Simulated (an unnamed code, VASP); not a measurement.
# Ti3AlN in two plane-wave programs, part 3 of 3

Aim: how closely do two programs agree when they are given the same cell, functional and k mesh? The cell is taken from a series of runs on this material, whose earlier steps may have relaxed, scaled, displaced or heated it; both programs get it as it stands.

VASP 6.6.1 and the unnamed code.

So far: VASP: relaxation of cell and atoms, PBEsol, pair 1; the unnamed code: relaxation of cell and atoms, PBEsol, pair 1; Side by side; the unnamed code: relaxation of cell and atoms, PBEsol, pair 2; VASP: relaxation of cell and atoms, PBEsol, pair 2; Differences.

### 8. The unnamed code: relaxation of cell and atoms, PBEsol, pair 3

Level of this step: the unnamed code beside VASP: Kohn-Sham DFT, plane waves, PBEsol (unnamed code).

The relaxed volume is the usual yardstick between codes: in a stiff, nearly cubic crystal its relative difference is about their pressure difference at one cell divided by the bulk modulus.

The cell is taken from a series of runs on this material, whose earlier steps may have relaxed, scaled, displaced or heated it; both programs get it as it stands.

File input.yaml:

```yaml
crystal:
  lattice:
    - [-4.0851116483, 0.0, 0.0]
    - [0.0, -4.0851116483, -4.0851116483]
    - [0.0, -4.0851116483, 4.0851116483]
  atoms:
    - { symbol: Ti, position: [0.5, 0.2230729514, 0.7769270486] }
    - { symbol: Ti, position: [0.5, 0.7769270486, 0.2230729514] }
    - { symbol: Ti, position: [0.5, 0.7230729514, 0.7230729514] }
    - { symbol: Ti, position: [0.5, 0.2769270486, 0.2769270486] }
    - { symbol: Ti, position: [0.0, 0.0, 0.5] }
    - { symbol: Ti, position: [0.0, 0.5, 0.0] }
    - { symbol: Al, position: [1.0, 1.0, 0.0] }
    - { symbol: Al, position: [1.0, 0.5, 0.5] }
    - { symbol: "N", position: [0.5, 0.0, 0.5] }
    - { symbol: "N", position: [0.5, 0.5, 0.0] }
kpoints:
  mp_grid: { grid: [10, 6, 6] }
hamiltonian:
  xc: pbesol
  pseudopotentials: { kind: paw, paw: { folder: soft_1 }, xc_functional: pbe }
scf:
  occupations: { method: methfessel_paxton, width: 0.2 }
output:
  forces: true
  stress: true
  eigenvalues: true
  write_density: true
  write_potential: true
  elf: true
  volumetric_format: npy
relax:
  adjacent_minimum: "off"
  f_tol: 0.002
  max_steps: 120
  cell: { stress_tol: 0.03 }
```

Started as:

```bash
dft run input.yaml --threads 4 --pin off --max-ram 10240MiB --backend cpu --events-out ev --progress --plain --runs-dir out
```

Numbers of over 12 decimals in the logs are rounded to 6 here.

What it wrote:

```text
[...]
Crystal: 10 atoms, lattice volume = 136.346 Å³
Basis set: ecut = 420 eV, 2713 PW (Γ), exchange–correlation on 60×80×80 points (8 copies of the dense FFT grid, shifted against one another)
Bands: 54, of which v1, the nominal top of the filled ones, is band 44 counted from 1 (43 counted from 0)
Symmetry: 16 space group operations
[...]
k-points: 60 of 360
[...]
- { symbol: Ti, position: [0.5, 0.221265, 0.778735] }
    - { symbol: Ti, position: [0.5, 0.778735, 0.221265] }
    - { symbol: Ti, position: [0.5, 0.721265, 0.721265] }
    - { symbol: Ti, position: [0.5, 0.278735, 0.278735] }
    - { symbol: Ti, position: [0, 0.0, 0.5] }
    - { symbol: Ti, position: [0, 0.5, 0.0] }
    - { symbol: Al, position: [1.0, 1.0, 0.0] }
    - { symbol: Al, position: [1.0, 0.5, 0.5] }
    - { symbol: N, position: [0.5, 0.0, 0.5] }
    - { symbol: N, position: [0.5, 0.5, 0.0] }
[key lines of the parts left out:]
SCF converged after 6 iterations
Free energy (F): -16659.964556 eV
Fermi energy:    13.329308 eV
P = ⅓ Tr σ = 0.0001 GPa (0.001 kbar)
```

It took 63 s on 4 threads of Arm Neoverse V1, shared host; peak memory 0.74 GiB.

### 9. VASP: relaxation of cell and atoms, PBEsol, pair 3

The same cell, functional, mesh and smearing now go to VASP, with its own data sets.

File INCAR:

```
SYSTEM = Ti3AlN
PREC = Accurate
ENCUT = 600
EDIFF = 1E-07
NELM = 120
ISMEAR = 1
SIGMA = 0.2
LREAL = .FALSE.
ALGO = Normal
GGA = PS
NBANDS = 54
LASPH = .TRUE.
LORBIT = 11
LWAVE = .FALSE.
LCHARG = .FALSE.
ISIF = 3
IBRION = 2
NSW = 80
EDIFFG = -0.005
GGA_COMPAT = .FALSE.
NELMIN = 4
KPAR = 2
```

File POSCAR:

```
Ti3AlN
1.0
   -4.0851120000      0.0000000000      0.0000000000
    0.0000000000     -4.0851120000     -4.0851120000
    0.0000000000     -4.0851120000      4.0851120000
Ti Al N
6 2 2
Direct
    0.5000000000      0.2230729537      0.7769270463
    0.5000000000      0.7769270463      0.2230729537
    0.5000000000      0.7230728313      0.7230728313
    0.5000000000      0.2769270463      0.2769270463
    0.0000000000      0.0000000000      0.5000000000
    0.0000000000      0.5000000000      0.0000000000
    0.0000000000      0.0000000000      0.0000000000
    0.0000000000      0.5000000000      0.5000000000
    0.5000000000      0.0000000000      0.5000000000
    0.5000000000      0.5000000000      0.0000000000
```

File KPOINTS:

```
Automatic mesh
0
Gamma
10 6 6
0 0 0
```

Potentials, in the order of the species: Ti_sv, Al and N (PBE family, release 64).

Started as:

```bash
mpirun -np 2 vasp_std
```

What it wrote:

```text
[... set-up lines as in an earlier step ...]
 entering main loop
       N       E                     dE             d eps       ncg     rms          rms(c)
DAV:   1     0.131303575924E+04    0.13130E+04   -0.46104E+04  6488   0.213E+03
DAV:   2     0.112573138175E+03   -0.12005E+04   -0.11755E+04  6480   0.647E+02
DAV:   3    -0.785710798936E+02   -0.19114E+03   -0.18710E+03  9518   0.216E+02
DAV:   4    -0.100391679637E+03   -0.21821E+02   -0.21542E+02  9304   0.681E+01
[...]
DAV:  15    -0.858734370249E+02   -0.12136E-06   -0.42744E-06  9472   0.139E-02    0.224E-03
DAV:  16    -0.858734371564E+02   -0.13148E-06   -0.40782E-07  6864   0.449E-03    0.505E-04
DAV:  17    -0.858734371763E+02   -0.19887E-07   -0.44233E-08  4384   0.157E-03
   1 F= -.85873437E+02 E0= -.85877917E+02  d E =-.858734E+02
[... from here on, the cycles between the ionic steps are left out ...]
   2 F= -.85879586E+02 E0= -.85883925E+02  d E =-.614858E-02
   5 F= -.85884398E+02 E0= -.85888155E+02  d E =-.316197E-02
   6 F= -.85884602E+02 E0= -.85888338E+02  d E =-.204768E-03
   7 F= -.85885121E+02 E0= -.85888794E+02  d E =-.723693E-03
   8 F= -.85885709E+02 E0= -.85889258E+02  d E =-.131166E-02
   9 F= -.85885769E+02 E0= -.85889263E+02  d E =-.137183E-02
  10 F= -.85885563E+02 E0= -.85889066E+02  d E =0.206201E-03
  11 F= -.85885822E+02 E0= -.85889319E+02  d E =-.527457E-04
  12 F= -.85885857E+02 E0= -.85889375E+02  d E =-.346914E-04
 trial-energy change:   -0.000035  1 .order   -0.000035   -0.000070    0.000000
 step:   1.7646(harm=  1.7646)  dis= 0.00086  next Energy=   -85.885857 (dE=-0.347E-04)
 reached required accuracy - stopping structural energy minimisation
```

Hardware: 2 MPI ranks of Intel Xeon Platinum 8488C (Sapphire Rapids), shared host.

From OUTCAR (step 9):

```text
  Total       -0.0033633      0.0047876      0.0047876      0.0000000      0.0000000      0.0000000
  in kB       -0.0395940      0.0563614      0.0563614      0.0000000      0.0000000      0.0000000
  external PRESSURE =       0.0243763 kB  Pullay stress =       0.0000000 kB

 POSITION                                       TOTAL-FORCE (eV/Angst)
 -----------------------------------------------------------------------------------
     -2.07643     -4.04795      2.25743         0.000000     -0.000000     -0.001330
     -2.07643     -4.04795     -2.25743         0.000000     -0.000000      0.001330
     -2.07643     -5.83847      0.00000         0.000000     -0.001330      0.000000
     -2.07643     -2.25743      0.00000         0.000000      0.001330      0.000000
      0.00000     -2.02398      2.02398         0.000000     -0.000000      0.000000
      0.00000     -2.02398     -2.02398         0.000000     -0.000000      0.000000
      0.00000     -0.00000     -0.00000         0.000000     -0.000000      0.000000
      0.00000     -4.04795      0.00000         0.000000     -0.000000      0.000000
     -2.07643     -2.02398      2.02398         0.000000     -0.000000      0.000000
     -2.07643     -2.02398     -2.02398         0.000000     -0.000000      0.000000
 -----------------------------------------------------------------------------------
    total drift:                               -0.000000     -0.001999     -0.000000

  FREE ENERGIE OF THE ION-ELECTRON SYSTEM (eV)
  ---------------------------------------------------
  free  energy   TOTEN  =       -85.8858569360 eV

  energy  without entropy=      -85.8964098359  energy(sigma->0) =      -85.88937457

[... 1 part as in an earlier step ...]

[... 3 further parts left out ...]
[key lines of the parts left out:]
E-fermi :   9.2446
```

### 10. Differences

Compared:

| quantity | unnamed code | VASP | difference |
| --- | --- | --- | --- |
| volume (Å³) | 135.95 | 136.10 | -0.11 % |
| edge a after relaxation, in the typed setting (Å) | 4.149 | 4.153 | -0.10 % |
| edge b after relaxation, in the typed setting (Å) | 5.724 | 5.725 | -0.01 % |

### 11. Summary of results

| Quantity | Value |
| --- | --- |
| difference in volume (relaxation of cell and atoms, PBEsol, pair 1) | -0.11 % |
| difference in volume (relaxation of cell and atoms, PBEsol, pair 2) | -0.11 % |
| difference in volume (relaxation of cell and atoms, PBEsol, pair 3) | -0.11 % |

The difference in volume is -0.11 % (relaxation of cell and atoms, PBEsol, pair 1), within the 1.2 % picked in this series as the mark of a large difference, as far as the stopping tolerances let one tell. 1 further pair of this series is not shown here. How closely two codes agree says nothing of how well the functional describes the real material.

[Lines on the potential files, build, host, timing and source positions are cut from VASP's logs without a mark.]

[Logs are printed without paths, hosts, clocks, repeated set-up lines and the standing remarks that a program may print on its own settings, such as how far it seeks lower states.]

[Hosts, paths, dates, database ids (printed as entryN), source tags and the programs' standing remarks are cut or masked in the printed files.]

[VASP runs that did not converge can be left out without a line of their own.]
